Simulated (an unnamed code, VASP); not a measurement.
# TiO2 in two plane-wave programs, part 2 of 2

Aim: how closely do two programs agree when they are given the same cell, functional and k mesh? Of the first pair: The structure shown is the start of the unnamed-code relaxation below; VASP solves that cell, so the two are compared at the walk's first step.

VASP 6.6.1 and the unnamed code.

So far: The starting structure; the unnamed code: relaxation, PBE; VASP: single point, PBE, start cell, pair 1.

### Step 3. VASP: single point, PBE, start cell, pair 1 (continued)

Level of this step: PBE, no spin polarisation; plane waves and PAW (Ti_sv, O) (VASP).

Numbers of over 12 decimals in the logs are rounded to 6 here.

OUTCAR, selected parts (step 3):

```text
ion  position               nearest neighbor table
   1  0.000  0.000  0.332-   3 1.97   2 1.97   3 1.97   2 1.97   3 1.97   2 1.97
   2  0.333  0.667  0.291-   1 1.97   1 1.97   1 1.97
   3  0.667  0.333  0.372-   1 1.97   1 1.97   1 1.97

  LATTYP: Found a hexagonal cell.
 ALAT       =     2.7646420000
 C/A-ratio  =    10.2778186109

 Subroutine GETGRP returns: Found 12 space group operations
 (whereof  6 operations were pure point group operations)

The static configuration has the point symmetry C_3v.
 The point group associated with its full space group is D_3d.

 Found     16 irreducible k-points:

   k-points           NKPTS =     16   k-points in BZ     NKDIM =     16   number of bands    NBANDS=     18

   dimension x,y,z NGX =    24 NGY =   24 NGZ =  216
   dimension x,y,z NGXF=    48 NGYF=   48 NGZF=  432

   ENCUT  =  520.0 eV  38.22 Ry    6.18 a.u.   5.14  5.14 52.83*2*pi/ulx,y,z

   NELECT =      24.0000    total number of electrons

 k-points in reciprocal lattice and weights: Automatic mesh
   0.00000000  0.00000000  0.00000000       0.008
   0.09090909  0.00000000  0.00000000       0.050
   0.18181818  0.00000000  0.00000000       0.050
   0.27272727  0.00000000  0.00000000       0.050
   0.36363636  0.00000000  0.00000000       0.050
   0.45454545  0.00000000  0.00000000       0.050
   0.09090909  0.09090909  0.00000000       0.050
   0.18181818  0.09090909  0.00000000       0.099
   0.27272727  0.09090909  0.00000000       0.099
[...]
0.27272727  0.27272727  0.00000000       0.050
   0.36363636  0.27272727  0.00000000       0.050

 dipolmoment           0.000000      0.000000      0.000001 electrons x Angstroem

 average (electrostatic) potential at core
       1 -86.8429       2 -80.4735       3 -80.4735

 E-fermi :  -5.6604

 k-point     1 :       0.0000    0.0000    0.0000
  band No.  band energies     occupation
    ...
      8      -9.4728      2.00000
      9      -9.4728      2.00000
     10      -7.7478      2.00000
     11      -6.6165      2.00000
     12      -6.6165      2.00000
     13      -3.8492      0.00000
     14      -3.8492      0.00000
     15      -2.9946      0.00000
     16      -0.3176      0.00000
     17      -0.3176      0.00000
    ...

 k-point     2 :       0.0909    0.0000    0.0000
  band No.  band energies     occupation
    ...
      8      -9.7575      2.00000
      9      -9.3998      2.00000
     10      -7.4598      2.00000
     11      -7.1275      2.00000
     12      -6.8168      2.00000
     13      -3.8326      0.00000
     14      -3.6348      0.00000
     15      -2.9540      0.00000
     16      -0.4964      0.00000
     17      -0.3032      0.00000
    ...

 k-point     3 :       0.1818    0.0000    0.0000
  band No.  band energies     occupation
    ...
      8     -10.0822      2.00000
      9      -9.2392      2.00000
     10      -8.2743      2.00000
     11      -7.1963      2.00000
     12      -7.1055      2.00000
     13      -3.9519      0.00000
     14      -3.1892      0.00000
     15      -2.7693      0.00000
     16      -0.7125      0.00000
     17      -0.2409      0.00000
    ...

  Total        6.4065275      6.4065264     -4.6760487      0.0000000      0.0000000      0.0000000
  in kB       54.5739052     54.5738959    -39.8328481      0.0000000      0.0000000      0.0000000
  external PRESSURE =      23.1049843 kB  Pullay stress =       0.0000000 kB

  energy-cutoff  :      520.00
  volume of cell :      188.08
      direct lattice vectors                 reciprocal lattice vectors
     2.764642000  0.000000000  0.000000000     0.361710485  0.208833664  0.000000000
    -1.382321000  2.394250000  0.000000000     0.000000000  0.417667328  0.000000000
     0.000000000  0.000000000 28.414489000     0.000000000  0.000000000  0.035193313

 POSITION                                       TOTAL-FORCE (eV/Angst)
 -----------------------------------------------------------------------------------
      0.00000      0.00000      9.42375        -0.000000     -0.000000      0.000000
     -0.00000      1.59617      8.27013         0.000000      0.000000      2.005055
      1.38232      0.79808     10.57737        -0.000000     -0.000000     -2.005055
 -----------------------------------------------------------------------------------
    total drift:                               -0.000000     -0.000000     -0.000091

  FREE ENERGIE OF THE ION-ELECTRON SYSTEM (eV)
  ---------------------------------------------------
  free  energy   TOTEN  =       -25.6435600163 eV

  energy  without entropy=      -25.6435600159  energy(sigma->0) =      -25.64356002

 vacuum level on the upper side and lower side of the slab         2.099         2.099

 total charge
# of ion       s       p       d       tot
------------------------------------------
    1        2.234   6.337   1.879  10.450
    2        1.589   3.423   0.000   5.011
    3        1.589   3.423   0.000   5.011
--------------------------------------------------
tot          5.411  13.182   1.879  20.472

[... 3 further parts left out ...]
```

This run has no spin polarisation, so a moment on Ti, if there is one, isn't seen.

### Step 4. Side by side

Known differences besides the potentials themselves: the unnamed code cuts the interaction across the vacuum, VASP repeats the sheet with a dipole correction (LDIPOL); the cutoff is 420 eV in the unnamed code and 520 eV in VASP. Total energies have different zeros and are not compared.

Forces (eV/Å; atoms numbered as in POSCAR):

```
atom       unnamed x, y, z          VASP x, y, z
 Ti1   0.000, 0.000, 0.000   0.000, 0.000, 0.000
  O2   0.000, 0.000, 2.087   0.000, 0.000, 2.005
  O3  0.000, 0.000, -2.087  0.000, 0.000, -2.005
```

The forces differ by 38 meV/Å r.m.s., which is 4.1 % of the r.m.s. force of 0.945 eV/Å (both taken over all components). Where the cell holds vacuum, a pressure given here is an average over it and none of the material.

### Step 5. The unnamed code: relaxation, PBE

This run makes the geometry at which the two programs are then compared.

The structure compared here is the end of the unnamed-code relaxation.

This is the run of step 2 again, met here at its other cell.

### Step 6. VASP: single point, PBE, relaxed cell, pair 2

The same cell, functional, mesh and smearing now go to VASP, with its own data sets.

File INCAR:

```
SYSTEM = TiO2
PREC = Accurate
ENCUT = 520
EDIFF = 1E-06
NELM = 120
ISMEAR = -1
SIGMA = 0.05
LREAL = .FALSE.
ALGO = Normal
GGA = PE
NBANDS = 18
LASPH = .TRUE.
LORBIT = 11
LWAVE = .FALSE.
LCHARG = .FALSE.
ISIF = 2
LDIPOL = .TRUE.
IDIPOL = 3
DIPOL = 0.5 0.5 0.332
LVHAR = .TRUE.
GGA_COMPAT = .FALSE.
EFERMI = MIDGAP
NELMDL = -8
KPAR = 2
```

File POSCAR:

```
TiO2
1.0
    2.9891944467      0.0000000000      0.0000000000
   -1.4945972233      2.5887183277      0.0000000000
    0.0000000000      0.0000000000     28.4144892136
Ti O
1 2
Direct
    0.0000000000      0.0000000000      0.3316529792
    0.3333333333      0.6666666667      0.2976892038
    0.6666666667      0.3333333333      0.3656167546
```

File KPOINTS:

```
Automatic mesh
0
Gamma
11 11 1
0 0 0
```

PAW data sets: Ti_sv and O (PBE family, release 64).

On the command line:

```
> mpirun -np 2 vasp_std
```

The log of the run:

```text
[... set-up lines as in an earlier step ...]
 entering main loop
       N       E                     dE             d eps       ncg     rms          rms(c)
DAV:   1     0.227908471093E+03    0.22791E+03   -0.11696E+04   704   0.106E+03
DAV:   2     0.211534102039E+01   -0.22579E+03   -0.21857E+03   776   0.295E+02
DAV:   3    -0.336116069506E+02   -0.35727E+02   -0.35597E+02   882   0.122E+02
DAV:   4    -0.348340612603E+02   -0.12225E+01   -0.12208E+01   812   0.224E+01
[...]
DAV:  25    -0.264972139199E+02   -0.23413E-05   -0.44165E-08   534   0.154E-03    0.267E-04
DAV:  26    -0.264972178716E+02   -0.39517E-05   -0.64906E-08   502   0.118E-03    0.237E-04
DAV:  27    -0.264972184480E+02   -0.57640E-06   -0.44138E-09   454   0.486E-04
   1 F= -.26497218E+02 E0= -.26497218E+02  d E =-.954862E-12
```

OUTCAR, selected parts (step 6):

```text
  Total        0.1932906      0.1932906      0.0592716      0.0000000      0.0000000     -0.0000000
  in kB        1.4084532      1.4084532      0.4318956      0.0000000      0.0000000     -0.0000000
  external PRESSURE =       1.0829340 kB  Pullay stress =       0.0000000 kB

 POSITION                                       TOTAL-FORCE (eV/Angst)
 -----------------------------------------------------------------------------------
      0.00000      0.00000      9.42375         0.000000      0.000000     -0.000000
     -0.00000      1.72581      8.45869        -0.000000      0.000000     -0.056641
      1.49460      0.86291     10.38881         0.000000      0.000000      0.056641
 -----------------------------------------------------------------------------------
    total drift:                               -0.000000      0.000000      0.000045

  FREE ENERGIE OF THE ION-ELECTRON SYSTEM (eV)
  ---------------------------------------------------
  free  energy   TOTEN  =       -26.4972184480 eV

  energy  without entropy=      -26.4972184480  energy(sigma->0) =      -26.49721845

[... 1 part as in an earlier step ...]

[... 2 further parts left out ...]
[key lines of the parts left out:]
E-fermi :  -5.1918
```

### Step 7. Differences

Both answers:

```
              quantity  unnamed  VASP  difference
gap on the k mesh (eV)   2.722  2.697      +0.025
```

Forces (eV/Å; atoms numbered as in POSCAR):

```
atom       unnamed x, y, z          VASP x, y, z
 Ti1   0.000, 0.000, 0.000   0.000, 0.000, 0.000
  O2   0.000, 0.000, 0.003  0.000, 0.000, -0.057
  O3  0.000, 0.000, -0.003   0.000, 0.000, 0.057
```

The forces differ by 28 meV/Å r.m.s., where the r.m.s. force is 0.001 eV/Å in the unnamed code and 0.027 eV/Å in VASP: the atoms lie near their places of rest in the unnamed code, so a percentage would say little (all taken over all components). A gap on the mesh is an upper bound, since the band edges may lie between its points. Where the cell holds vacuum, a pressure given here is an average over it and none of the material.

### Step 8. Summary of results

- r.m.s. force difference (single point, PBE, start cell, pair 1): 4.1 % of the r.m.s. force
- r.m.s. force difference (single point, PBE, relaxed cell, pair 2): 28 meV/Å

**Reading.** The r.m.s. force difference is 28 meV/Å (single point, PBE, relaxed cell, pair 2), beyond the 12 meV/Å picked in this series as the mark of a large difference. What causes the difference of the single point, PBE, start cell, pair 1 pair stays open here. What causes the difference of the single point, PBE, relaxed cell, pair 2 pair stays open here. How closely two codes agree says nothing of how well the functional describes the real material.

[Lines on the potential files, build, host, timing and source positions are cut from VASP's logs without a mark.]

[Logs are printed without paths, hosts, clocks, repeated set-up lines and the standing remarks that a program may print on its own settings, such as how far it seeks lower states.]

[Hosts, paths, dates, database ids (printed as entryN), source tags and the programs' standing remarks are cut or masked in the printed files.]

[VASP runs that did not converge can be left out without a line of their own.]
